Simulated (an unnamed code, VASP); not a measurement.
# TiSeS: VASP beside the unnamed code, part 2 of 2

Wanted: the spread between two codes on one cell, functional and k mesh. Of the first pair: The structure shown is the start of the unnamed-code relaxation below; VASP solves that cell, so the two are compared at the walk's first step.

VASP 6.6.1 and the unnamed code.

So far: Starting point; the unnamed code: relaxation, PBE; VASP: single point, PBE, start cell, pair 1.

## (3) VASP: single point, PBE, start cell, pair 1 (continued)

Level of this step: PBE, no spin polarisation; plane waves and PAW (Se, Ti_sv, S) (VASP).

Numbers of over 12 decimals in the logs are rounded to 6 here.

OUTCAR, selected parts (step 3):

```text
ion  position               nearest neighbor table
   1  0.667  0.333  0.367-   2 2.51   2 2.51   2 2.51
   2  1.000  0.000  0.318-   1 2.51   1 2.51   1 2.51   3 2.51   3 2.51   3 2.51
   3  0.333  0.667  0.268-   2 2.51   2 2.51   2 2.51

  LATTYP: Found a hexagonal cell.
 ALAT       =     3.5507350000
 C/A-ratio  =     8.3393674831

 Subroutine GETGRP returns: Found  6 space group operations
 (whereof  6 operations were pure point group operations)

The static configuration has the point symmetry C_3v.

 Found      8 irreducible k-points:

   k-points           NKPTS =      8   k-points in BZ     NKDIM =      8   number of bands    NBANDS=     18

   dimension x,y,z NGX =    24 NGY =   24 NGZ =  196
   dimension x,y,z NGXF=    48 NGYF=   48 NGZF=  392

   ENCUT  =  400.0 eV  29.40 Ry    5.42 a.u.   5.79  5.79 48.29*2*pi/ulx,y,z

   NELECT =      24.0000    total number of electrons

 k-points in reciprocal lattice and weights: Automatic mesh
   0.00000000  0.00000000  0.00000000       0.020
   0.14285714 -0.00000000  0.00000000       0.122
   0.28571429 -0.00000000  0.00000000       0.122
   0.42857143 -0.00000000  0.00000000       0.122
   0.14285714  0.14285714  0.00000000       0.122
   0.28571429  0.14285714  0.00000000       0.245
   0.42857143  0.14285714  0.00000000       0.122
   0.28571429  0.28571429  0.00000000       0.122

 dipolmoment           0.000000      0.000000     -0.038668 electrons x Angstroem

 average (electrostatic) potential at core
       1 -61.5636       2 -85.5500       3 -94.6317

 E-fermi :  -3.5660

 k-point     1 :       0.0000    0.0000    0.0000
  band No.  band energies     occupation
    ...
      8      -6.1998      2.00000
      9      -6.1998      2.00000
     10      -4.8244      2.00000
     11      -3.5363      0.71173
     12      -3.5363      0.71173
     13      -3.2477      0.00343
     14      -3.2477      0.00343
     15      -2.6324      0.00000
     16      -0.1500      0.00000
     17      -0.1500      0.00000
    ...

 k-point     2 :       0.1429   -0.0000    0.0000
  band No.  band energies     occupation
    ...
      8      -6.7313      2.00000
      9      -6.1331      2.00000
     10      -4.9940      2.00000
     11      -4.4542      2.00000
     12      -4.2794      2.00000
     13      -3.1045      0.00020
     14      -2.5886      0.00000
     15      -2.2922      0.00000
     16      -0.8561      0.00000
     17      -0.3204      0.00000
    ...

 k-point     3 :       0.2857   -0.0000    0.0000
  band No.  band energies     occupation
    ...
      8      -7.2141      2.00000
      9      -6.5602      2.00000
     10      -6.0569      2.00000
     11      -4.8413      2.00000
     12      -4.6612      2.00000
     13      -3.3332      0.01884
     14      -2.3089      0.00000
     15      -2.0617      0.00000
     16      -0.8728      0.00000
     17      -0.3968      0.00000
    ...

  Total       -1.0272899     -1.0272901      0.1306345     -0.0000002      0.0000000      0.0000000
  in kB       -5.0907882     -5.0907891      0.6473659     -0.0000008      0.0000000      0.0000000
  external PRESSURE =      -3.1780705 kB  Pullay stress =       0.0000000 kB

  energy-cutoff  :      400.00
  volume of cell :      323.31
      direct lattice vectors                 reciprocal lattice vectors
     3.550735000  0.000000000  0.000000000     0.281631831  0.162600153  0.000000000
    -1.775367000  3.075027000  0.000000000     0.000000000  0.325200397  0.000000000
     0.000000000  0.000000000 29.610884000     0.000000000  0.000000000  0.033771366

 POSITION                                       TOTAL-FORCE (eV/Angst)
 -----------------------------------------------------------------------------------
      1.77537      1.02501     10.85430        -0.000000     -0.000000      0.973981
      3.55073      0.00000      9.40338         0.000000     -0.000000     -1.792966
     -0.00000      2.05002      7.94886        -0.000000      0.000000      0.818985
 -----------------------------------------------------------------------------------
    total drift:                                0.001803     -0.000001     -0.000682

  FREE ENERGIE OF THE ION-ELECTRON SYSTEM (eV)
  ---------------------------------------------------
  free  energy   TOTEN  =       -18.9283399197 eV

  energy  without entropy=      -18.9187542930  energy(sigma->0) =      -18.92354711

 vacuum level on the upper side and lower side of the slab         1.708         2.349

 total charge
# of ion       s       p       d       tot
------------------------------------------
    1        1.468   2.401   0.033   3.903
    2        2.179   6.165   1.775  10.119
    3        1.355   2.332   0.000   3.687
--------------------------------------------------
tot          5.002  10.899   1.808  17.709

[... 3 further parts left out ...]
```

This run has no spin polarisation, so a moment on Ti, if there is one, isn't seen.

## (4) Side by side

Known differences besides the potentials themselves: the unnamed code cuts the interaction across the vacuum, VASP repeats the sheet with a dipole correction (LDIPOL); the data sets hold 34 valence electrons in the unnamed code (on its default PAW (the set named soft_2) files) and 24 in VASP; the cutoff is 420 eV in the unnamed code and 400 eV in VASP. Total energies have different zeros and are not compared.

Forces (eV/Å; atoms numbered as in POSCAR):

```csv
atom,"unnamed code x, y, z","VASP x, y, z"
Se1,"0.000, 0.000, 0.948","0.000, 0.000, 0.974"
Ti2,"0.000, 0.000, -1.782","0.000, 0.000, -1.793"
S3,"0.000, 0.000, 0.834","0.000, 0.000, 0.819"
```

The forces differ by 11 meV/Å r.m.s., which is 1.5 % of the r.m.s. force of 0.733 eV/Å (both taken over all components). Where the cell holds vacuum, a pressure given here is an average over it and none of the material.

## (5) the unnamed code: relaxation, PBE

This run makes the geometry at which the two programs are then compared.

The structure compared here is the end of the unnamed-code relaxation.

This is the run of step 2 again, met here at its other cell.

## (6) VASP: single point, PBE, relaxed cell, pair 2

The same cell, functional, mesh and smearing now go to VASP, with its own data sets.

INCAR reads:

```
SYSTEM = TiSeS
PREC = Accurate
ENCUT = 400
EDIFF = 1E-06
NELM = 120
ISMEAR = -1
SIGMA = 0.05
LREAL = .FALSE.
ALGO = Normal
GGA = PE
NBANDS = 18
LASPH = .TRUE.
LORBIT = 11
LWAVE = .FALSE.
LCHARG = .FALSE.
ISIF = 2
LDIPOL = .TRUE.
IDIPOL = 3
DIPOL = 0.5 0.5 0.317
LVHAR = .TRUE.
GGA_COMPAT = .FALSE.
NELMDL = -8
```

POSCAR reads:

```
TiSeS
1.0
    3.4689720296      0.0000000028      0.0000000000
   -1.7344860172      3.0042179012      0.0000000000
    0.0000000000      0.0000000000     29.6108840094
Se Ti S
1 1 1
Direct
    0.6666666667      0.3333333333      0.3693694656
    0.0000000000      1.0000000000      0.3142761669
    0.3333333334      0.6666666666      0.2689279570
```

KPOINTS reads:

```
Automatic mesh
0
Gamma
7 7 1
0 0 0
```

PAW data sets: Se, Ti_sv and S (PBE family, release 64).

Command:

```console
mpirun -np 1 vasp_std
```

The program printed:

```text
[... set-up lines as in an earlier step ...]
 entering main loop
       N       E                     dE             d eps       ncg     rms          rms(c)
DAV:   1     0.155972247102E+03    0.15597E+03   -0.97067E+03   352   0.827E+02
DAV:   2     0.189179342778E+01   -0.15408E+03   -0.14814E+03   378   0.226E+02
DAV:   3    -0.215166872648E+02   -0.23408E+02   -0.23341E+02   508   0.807E+01
DAV:   4    -0.225118965002E+02   -0.99521E+00   -0.99295E+00   406   0.161E+01
[...]
DAV:  28    -0.190967955834E+02   -0.17135E-05   -0.42288E-08   214   0.934E-04    0.599E-04
DAV:  29    -0.190967967720E+02   -0.11886E-05   -0.23174E-08   216   0.555E-04    0.369E-04
DAV:  30    -0.190967972084E+02   -0.43640E-06   -0.72810E-09   188   0.356E-04
   1 F= -.19096797E+02 E0= -.19092602E+02  d E =-.838949E-02
```

Parts of OUTCAR (step 6):

```text
  Total       -0.0547749     -0.0547749     -0.0254421     -0.0000000      0.0000000     -0.0000000
  in kB       -0.2843864     -0.2843864     -0.1320932     -0.0000000      0.0000000     -0.0000000
  external PRESSURE =      -0.2336220 kB  Pullay stress =       0.0000000 kB

 POSITION                                       TOTAL-FORCE (eV/Angst)
 -----------------------------------------------------------------------------------
      1.73449      1.00141     10.93736         0.000000     -0.000000      0.024048
      0.00000      0.00000      9.30600         0.000000     -0.000000     -0.002907
     -0.00000      2.00281      7.96319        -0.000000      0.000000     -0.021141
 -----------------------------------------------------------------------------------
    total drift:                               -0.000000      0.000000      0.000608

  FREE ENERGIE OF THE ION-ELECTRON SYSTEM (eV)
  ---------------------------------------------------
  free  energy   TOTEN  =       -19.0967972084 eV

  energy  without entropy=      -19.0884077149  energy(sigma->0) =      -19.09260246

[... 1 part as in an earlier step ...]

[... 2 further parts left out ...]
[key lines of the parts left out:]
E-fermi :  -3.3376
```

## (7) Side by side

What differs besides the data sets and the points named for the pairs above, as far as they apply: the data sets hold 34 valence electrons in the unnamed code (on its default PAW (the set named soft_2) files) and 24 in VASP. Total energies have different zeros and are not compared.

The largest component of a force difference here is 20 meV/Å. Where the cell holds vacuum, a pressure given here is an average over it and none of the material.

## (8) Summary of results

```yaml
r_m_s_force_difference_single_point_pbe_start_cell_pair_1: 1.5 % of the r.m.s. force
r_m_s_force_difference_single_point_pbe_relaxed_cell_pair_2: 9.2 meV/Å
```

The r.m.s. force difference is 9.2 meV/Å (single point, PBE, relaxed cell, pair 2), within the 12 meV/Å picked in this series as the mark of a large difference. The data sets hold unlike numbers of valence electrons (34 in the unnamed code and 24 in VASP), so part of the differences may come from the potentials. How closely two codes agree says nothing of how well the functional describes the real material.

[Lines on the potential files, build, host, timing and source positions are cut from VASP's logs without a mark.]

[Logs are printed without paths, hosts, clocks, repeated set-up lines and the standing remarks that a program may print on its own settings, such as how far it seeks lower states.]

[Hosts, paths, dates, database ids (printed as entryN), source tags and the programs' standing remarks are cut or masked in the printed files.]

[VASP runs that did not converge can be left out without a line of their own.]
